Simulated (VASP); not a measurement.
# SrMoO3 (Pm-3m) in VASP: a series of runs

The runs below take SrMoO3 through single point, with PBEsol.

All numbers are computed with VASP 6.6.1; they aren't measurements. Logs are shortened: lines on timing, memory, paths and dates and some standing lists are left out, and cuts for length are marked.

**1. Starting point**

Symmetry: Pm-3m, No. 221, cubic system. The conventional cell has a = 4.081 Å, b = 4.081 Å, c = 4.081 Å, α = 90.00°, β = 90.00°, γ = 90.00°. Sr (site symmetry m-3m) has 12 O at 2.89 Å as nearest neighbours. Mo (site symmetry m-3m) has 6 O at 2.04 Å as nearest neighbours. O (site symmetry 4/mmm) is surrounded by 2 Mo at 2.04 Å.

The cell is a database's computed one.

**2. Single point, PBEsol**

INCAR

```
ALGO = Fast
EDIFF = 1E-6
ENCUT = 520
GGA = PS
ISIF = 2
ISMEAR = 0
LASPH = T
LCHARG = F
LREAL = F
LWAVE = F
NBANDS = 29
NELM = 100
PREC = Accurate
SIGMA = 0.1
```

KPOINTS

```
k-points
0
Gamma
  10 10 10
```

POSCAR

```
SrMoO3
1.0
    4.0805790000      0.0000000000      0.0000000000
    0.0000000000      4.0805790000      0.0000000000
    0.0000000000      0.0000000000      4.0805790000
Sr Mo O
1 1 3
Direct
    0.5000000000      0.5000000000      0.5000000000
    0.0000000000      0.0000000000      0.0000000000
    0.5000000000      0.0000000000      0.0000000000
    0.0000000000      0.5000000000      0.0000000000
    0.0000000000      0.0000000000      0.5000000000
```

Potentials or basis: VASP PAW PBE potentials, release 64 (Sr_sv, Mo_sv, O).

Run with:

```
$ cat potpaw_PBE.64/Sr_sv/POTCAR potpaw_PBE.64/Mo_sv/POTCAR potpaw_PBE.64/O/POTCAR > POTCAR
$ mpirun -np 1 vasp_std > vasp.out
```

OUTCAR:

```text
EDIFF = 1E-6
   ENCUT = 520
   GGA = PS
   ISIF = 2
   ISMEAR = 0
   LASPH = T
   LREAL = F
   NELM = 100
   PREC = Accurate

 ion  position               nearest neighbor table
   1  0.500  0.500  0.500-   3 2.89   4 2.89   5 2.89   3 2.89   4 2.89   3 2.89   5 2.89   3 2.89
                             4 2.89   5 2.89   4 2.89   5 2.89   2 3.53   2 3.53   2 3.53   2 3.53
   2  0.000  0.000  0.000-   3 2.04   4 2.04   5 2.04   5 2.04   4 2.04   3 2.04   1 3.53   1 3.53
                             1 3.53   1 3.53   1 3.53   1 3.53   1 3.53   1 3.53
   3  0.500  0.000  0.000-   2 2.04   2 2.04   1 2.89   1 2.89   1 2.89   1 2.89
   4  0.000  0.500  0.000-   2 2.04   2 2.04   1 2.89   1 2.89   1 2.89   1 2.89
   5  0.000  0.000  0.500-   2 2.04   2 2.04   1 2.89   1 2.89   1 2.89   1 2.89

  LATTYP: Found a simple cubic cell.
 ALAT       =     4.0805790000

  Lattice vectors:

 A1 = (   4.0805790000,   0.0000000000,   0.0000000000)
 A2 = (   0.0000000000,   4.0805790000,   0.0000000000)
 A3 = (   0.0000000000,   0.0000000000,   4.0805790000)

Analysis of symmetry for initial positions (statically):
=====================================================================
 Subroutine PRICEL returns:
 Original cell was already a primitive cell.

 Routine SETGRP: Setting up the symmetry group for a
 simple cubic supercell.

 Subroutine GETGRP returns: Found 48 space group operations
 (whereof 48 operations were pure point group operations)
 out of a pool of 48 trial point group operations.

The static configuration has the point symmetry O_h .

Analysis of symmetry for dynamics (positions and initial velocities):
=====================================================================
 Subroutine PRICEL returns:
 Original cell was already a primitive cell.

 Routine SETGRP: Setting up the symmetry group for a
 simple cubic supercell.

 Subroutine GETGRP returns: Found 48 space group operations
 (whereof 48 operations were pure point group operations)
 out of a pool of 48 trial point group operations.

The dynamic configuration has the point symmetry O_h .

 Subroutine INISYM returns: Found 48 space group operations
 (whereof 48 operations are pure point group operations),
 and found     1 'primitive' translations

----------------------------------------------------------------------------------------

                                     Primitive cell

  volume of cell :      67.9462

  direct lattice vectors                    reciprocal lattice vectors
     4.080579000  0.000000000  0.000000000     0.245063262  0.000000000  0.000000000
     0.000000000  4.080579000  0.000000000     0.000000000  0.245063262  0.000000000
     0.000000000  0.000000000  4.080579000     0.000000000  0.000000000  0.245063262

  length of vectors
     4.080579000  4.080579000  4.080579000     0.245063262  0.245063262  0.245063262

  position of ions in fractional coordinates (direct lattice)
     0.500000000  0.500000000  0.500000000
     0.000000000  0.000000000  0.000000000
     0.500000000  0.000000000  0.000000000
     0.000000000  0.500000000  0.000000000
     0.000000000  0.000000000  0.500000000

  ion indices of the primitive-cell ions
   primitive index   ion index
                 1           1
                 2           2
                 3           3
                 4           4
                 5           5

----------------------------------------------------------------------------------------

 KPOINTS: k-points

Automatic generation of k-mesh.
 Grid dimensions read from file:
 generate k-points for:   10   10   10

 Generating k-lattice:

  Cartesian coordinates                     Fractional coordinates (reciprocal lattice)
     0.024506326  0.000000000  0.000000000     0.100000000  0.000000000  0.000000000
     0.000000000  0.024506326  0.000000000     0.000000000  0.100000000  0.000000000
     0.000000000  0.000000000  0.024506326     0.000000000  0.000000000  0.100000000

  Length of vectors
     0.024506326  0.024506326  0.024506326

  Shift w.r.t. Gamma in fractional coordinates (k-lattice)
     0.000000000  0.000000000  0.000000000

 Subroutine IBZKPT returns following result:
 ===========================================

 Found     56 irreducible k-points:

 Following reciprocal coordinates:
            Coordinates               Weight
  0.000000  0.000000  0.000000      1.000000
  0.100000  0.000000  0.000000      6.000000
  0.200000  0.000000  0.000000      6.000000
  0.300000  0.000000  0.000000      6.000000
  0.400000  0.000000  0.000000      6.000000
  0.500000  0.000000  0.000000      3.000000
[... 16 lines left out ...]
  0.200000  0.100000  0.100000     24.000000
  0.300000  0.100000  0.100000     24.000000
 [... further k-points ...]
   k-points           NKPTS =     56   k-points in BZ     NKDIM =     56   number of bands    NBANDS=     29
   number of dos      NEDOS =    301   number of ions     NIONS =      5
   total plane-waves  NPLWV =  27000
   dimension x,y,z NGX =    30 NGY =   30 NGZ =   30
   dimension x,y,z NGXF=    60 NGYF=   60 NGZF=   60
   ions per type =               1   1   3
   NGX,Y,Z   is equivalent  to a cutoff of  12.22, 12.22, 12.22 a.u.
   NGXF,Y,Z  is equivalent  to a cutoff of  24.44, 24.44, 24.44 a.u.
 SYSTEM =  unknown system
   PREC   = accura    normal or accurate (medium, high low for compatibility)
   ISTART =      0    job   : 0-new  1-cont  2-samecut
   ICHARG =      2    charge: 1-file 2-atom 10-const
   ISPIN  =      1    spin polarized calculation?
   LNONCOLLINEAR =      F non collinear calculations
   LSORBIT =      F    spin-orbit coupling
   LASPH  =      T    aspherical Exc in radial PAW
   ENCUT  =  520.0 eV  38.22 Ry    6.18 a.u.   7.59  7.59  7.59*2*pi/ulx,y,z
   NELM   =    100;   NELMIN=  2; NELMDL= -5     # of ELM steps
   EDIFF  = 0.1E-05   stopping-criterion for ELM
[... 8 lines left out ...]
   TEBEG  =    0.0;   TEEND  =   0.0 temperature during run
   PSTRESS=    0.0 pullay stress
   NELECT =      42.0000    total number of electrons
   NUPDOWN=      -1.0000    fix difference up-down
   EMIN   =  10.00;   EMAX   =-10.00  energy-range for DOS
   EFERMI =   0.00;   METHOD = LEGACY
   ISMEAR =     0;   SIGMA  =   0.10  broadening in eV -4-tet -1-fermi 0-gaus
   EFERMI_NEDOS =   21; number of points for ismear=-14 and -15
   IALGO  =     68    algorithm
   IMIX   =      4    mixing-type and parameters
     AMIX     =   0.40;   BMIX     =  1.00
     AMIX_MAG =   1.60;   BMIX_MAG =  1.00
  volume/ion in A,a.u.               =      13.59        91.70
  Fermi-wavevector in a.u.,A,eV,Ry     =   1.394557  2.635330 26.460448  1.944788
  Thomas-Fermi vector in A             =   2.518094
   LORBIT       =      0    0 simple, 1 ext, 2 COOP (PROOUT), +10 PAW based schemes
   GGA     = PS    functional components
   LHFCALC =     F    Hartree Fock is set to
   AEXX    =    0.0000 exact exchange contribution
   IVDW    =     0    specifies the selected vdW correction
   LEPSILON=     F    determine dielectric tensor
   LRPA    =     F    only Hartree local field effects (RPA)
 non-spin polarized calculation
 RMM-DIIS sequential band-by-band and
 Gauss-broadening in eV      SIGMA  =   0.10
  energy-cutoff  :      520.00
  volume of cell :       67.95
 maximum number of plane-waves:      1856
   NGX = 15   NGY = 15   NGZ = 15

 number of electron      41.9999976 magnetization

 Free energy of the ion-electron system (eV)
  ---------------------------------------------------
  ext. energy  EPLUGINS =         0.00000000
  ---------------------------------------------------
  free energy    TOTEN  =       -41.40280537 eV

  energy without entropy =      -41.38752268  energy(sigma->0) =      -41.39516402

 E-fermi :   6.4957     XC(G=0): -11.1742

 val. band max:        6.4888804568   @ k =   0.3000   0.3000   0.0000
 cond. band min:       6.5122229190   @ k =   0.4000   0.3000   0.1000
 fundamental gap:      0.0233424622
 Fermi energy:         6.4956726124

 k-point     1 :       0.0000    0.0000    0.0000
  band No.  band energies     occupation
      1     -56.1251      2.00000
      2     -30.2585      2.00000
      3     -30.2585      2.00000
      4     -30.2585      2.00000
      5     -29.4012      2.00000
      6     -13.4759      2.00000
[... 21 lines left out ...]
     28       8.7822      0.00000
     29      11.6702      0.00000

 k-point     2 :       0.1000    0.0000    0.0000
  band No.  band energies     occupation
      1     -56.1251      2.00000
      2     -30.2646      2.00000
      3     -30.2583      2.00000
      4     -30.2583      2.00000
      5     -29.3993      2.00000
      6     -13.4733      2.00000
[... 21 lines left out ...]
     28       8.9341      0.00000
     29      11.6350      0.00000

 k-point     3 :       0.2000    0.0000    0.0000
  band No.  band energies     occupation
      1     -56.1248      2.00000
      2     -30.2806      2.00000
      3     -30.2577      2.00000
      4     -30.2577      2.00000
      5     -29.3943      2.00000
      6     -13.4965      2.00000
[... 21 lines left out ...]
     28       9.6322      0.00000
     29      11.4730      0.00000

 k-point     4 :       0.3000    0.0000    0.0000
  band No.  band energies     occupation
      1     -56.1246      2.00000
      2     -30.3001      2.00000
      3     -30.2571      2.00000
      4     -30.2571      2.00000
      5     -29.3882      2.00000
      6     -13.5609      2.00000
[... 21 lines left out ...]
     28      10.7349      0.00000
     29      11.2985      0.00000

 k-point     5 :       0.4000    0.0000    0.0000
  band No.  band energies     occupation
      1     -56.1243      2.00000
      2     -30.3157      2.00000
      3     -30.2565      2.00000
      4     -30.2565      2.00000
      5     -29.3834      2.00000
      6     -13.6241      2.00000
[... 21 lines left out ...]
     28      11.1610      0.00000
     29      12.1484      0.00000
[... 510 lines left out ...]
     28      12.4638      0.00000
     29      14.0648      0.00000

 k-point    22 :       0.1000    0.1000    0.1000
  band No.  band energies     occupation
      1     -56.1249      2.00000
      2     -30.2652      2.00000
      3     -30.2635      2.00000
      4     -30.2635      2.00000
      5     -29.3959      2.00000
      6     -13.4486      2.00000
[... 21 lines left out ...]
     28       9.2072      0.00000
     29      11.6923      0.00000

 k-point    23 :       0.2000    0.1000    0.1000
  band No.  band energies     occupation
      1     -56.1247      2.00000
      2     -30.2798      2.00000
      3     -30.2637      2.00000
      4     -30.2630      2.00000
      5     -29.3917      2.00000
      6     -13.4408      2.00000
[... 21 lines left out ...]
     28       9.7677      0.00000
     29      11.6310      0.00000

 k-point    24 :       0.3000    0.1000    0.1000
  band No.  band energies     occupation
      1     -56.1244      2.00000
      2     -30.2989      2.00000
      3     -30.2627      2.00000
      4     -30.2623      2.00000
      5     -29.3866      2.00000
      6     -13.4780      2.00000
[... 21 lines left out ...]
     28      10.7634      0.00000
     29      11.5059      0.00000

 [... further k-points ...]
[... 5 lines left out ...]
  --------------------------------------------------------------------------------------
  -------------------------------------------------------------------------------------
  Total       -6.4714801     -6.4714801     -6.4714801      0.0000000      0.0000000     -0.0000000
  in kB     -152.5979962   -152.5979962   -152.5979962      0.0000000      0.0000000     -0.0000000
  external PRESSURE =    -152.5979962 kB  Pullay stress =       0.0000000 kB

 VOLUME and BASIS-vectors are now :
 -----------------------------------------------------------------------------
  energy-cutoff  :      520.00
  volume of cell :       67.95
      direct lattice vectors                 reciprocal lattice vectors
     4.080579000  0.000000000  0.000000000     0.245063262  0.000000000  0.000000000
     0.000000000  4.080579000  0.000000000     0.000000000  0.245063262  0.000000000
     0.000000000  0.000000000  4.080579000     0.000000000  0.000000000  0.245063262

 POSITION                                       TOTAL-FORCE (eV/Angst)
 -----------------------------------------------------------------------------------
      2.04029      2.04029      2.04029         0.000000      0.000000      0.000000
      0.00000      0.00000      0.00000         0.000000      0.000000      0.000000
      2.04029      0.00000      0.00000         0.000000      0.000000      0.000000
      0.00000      2.04029      0.00000         0.000000      0.000000      0.000000
      0.00000      0.00000      2.04029         0.000000      0.000000      0.000000
 -----------------------------------------------------------------------------------
    total drift:                                0.000000     -0.000000      0.000000

  FREE ENERGIE OF THE ION-ELECTRON SYSTEM (eV)
  ---------------------------------------------------
  free  energy   TOTEN  =       -41.4028053674 eV

  energy  without entropy=      -41.3875226758  energy(sigma->0) =      -41.39516402
```

Wall time 1.8 min (1 thread of Intel Xeon Platinum 8488C (Sapphire Rapids), shared host); peak memory 0.24 GiB.

Results:

* Free energy: -41.4028 eV
* Pressure: -15.3 GPa
* Band gap on the k mesh: none (metal or under the smearing width)

Caveat: so large a pressure means that the cell lies far from this level's equilibrium, or that cutoff or potentials fall short; the potentials were made for another functional, which shifts forces and pressure.

**3. Single point, PBEsol, collinear spin, typed start**

INCAR

```
SYSTEM = SrMoO3
  PREC = Accurate
  ENCUT = 520
  EDIFF = 1E-7
  ISMEAR = 0
  SIGMA = 0.1
  LREAL = .FALSE.
  LASPH = .TRUE.
  NELM = 150
  ALGO = Fast
  ISIF = 2
  LWAVE = .FALSE.
  LCHARG = .FALSE.
  ISPIN = 2
  MAGMOM = 0 2 0 0 0
  LORBIT = 11
  LMAXMIX = 4
  GGA = PS
  NBANDS = 33
```

KPOINTS

```
regular mesh
0
G
  4 4 4
  0 0 0
```

POSCAR is that of step 2.

Potentials or basis: VASP PAW PBE potentials, release 64 (Sr_sv, Mo_sv, O).

Run with:

```
$ cat potpaw_PBE.64/Sr_sv/POTCAR potpaw_PBE.64/Mo_sv/POTCAR potpaw_PBE.64/O/POTCAR > POTCAR
$ mpirun -np 1 vasp_std > vasp.out
```

It took 1.8 min on 1 thread of Intel Xeon Platinum 8488C (Sapphire Rapids), shared host; peak memory 0.2 GiB.

It converged, with:

```
Free energy                                           : -41.3053 eV
Pressure                                              : -15.0 GPa
Band gap on the k mesh                                : none (metal or under the smearing width)
Net moment                                            : 0.00 μB per cell
Valence electrons inside the program's atomic spheres : Sr 7.89; Mo 12.22; O 4.98
```

Levels at points of the mesh, in eV from the Fermi level:
Spin up:
```
           k point  band 17  band 18  band 19  band 20  band 21  band 22  band 23  band 24
(0.00, 0.00, 0.00)    -4.03    -3.53    -3.53    -3.53    -1.76    -1.76    -1.76     1.42
(0.50, 0.00, 0.00)    -5.27    -4.68    -3.80    -3.80    -1.59     0.63     0.63     1.44
(0.50, 0.50, 0.00)    -4.60    -4.46    -4.46    -3.07     0.65     0.65     1.35     2.46
(0.50, 0.50, 0.50)    -6.80    -3.00    -3.00    -3.00     1.58     1.58     1.58     3.44
```
Spin down:
```tsv
k point	band 17	band 18	band 19	band 20	band 21	band 22	band 23	band 24
(0.00, 0.00, 0.00)	-4.03	-3.53	-3.53	-3.53	-1.76	-1.76	-1.76	1.43
(0.50, 0.00, 0.00)	-5.27	-4.68	-3.80	-3.80	-1.59	0.63	0.63	1.44
(0.50, 0.50, 0.00)	-4.60	-4.46	-4.46	-3.07	0.65	0.65	1.35	2.46
(0.50, 0.50, 0.50)	-6.80	-3.00	-3.00	-3.00	1.58	1.58	1.58	3.44
```

Caveat: the k mesh is coarse (spacing up to 0.38 Å⁻¹), so the values aren't converged; the PAW data sets were made with another functional, which shifts forces and pressure a little.
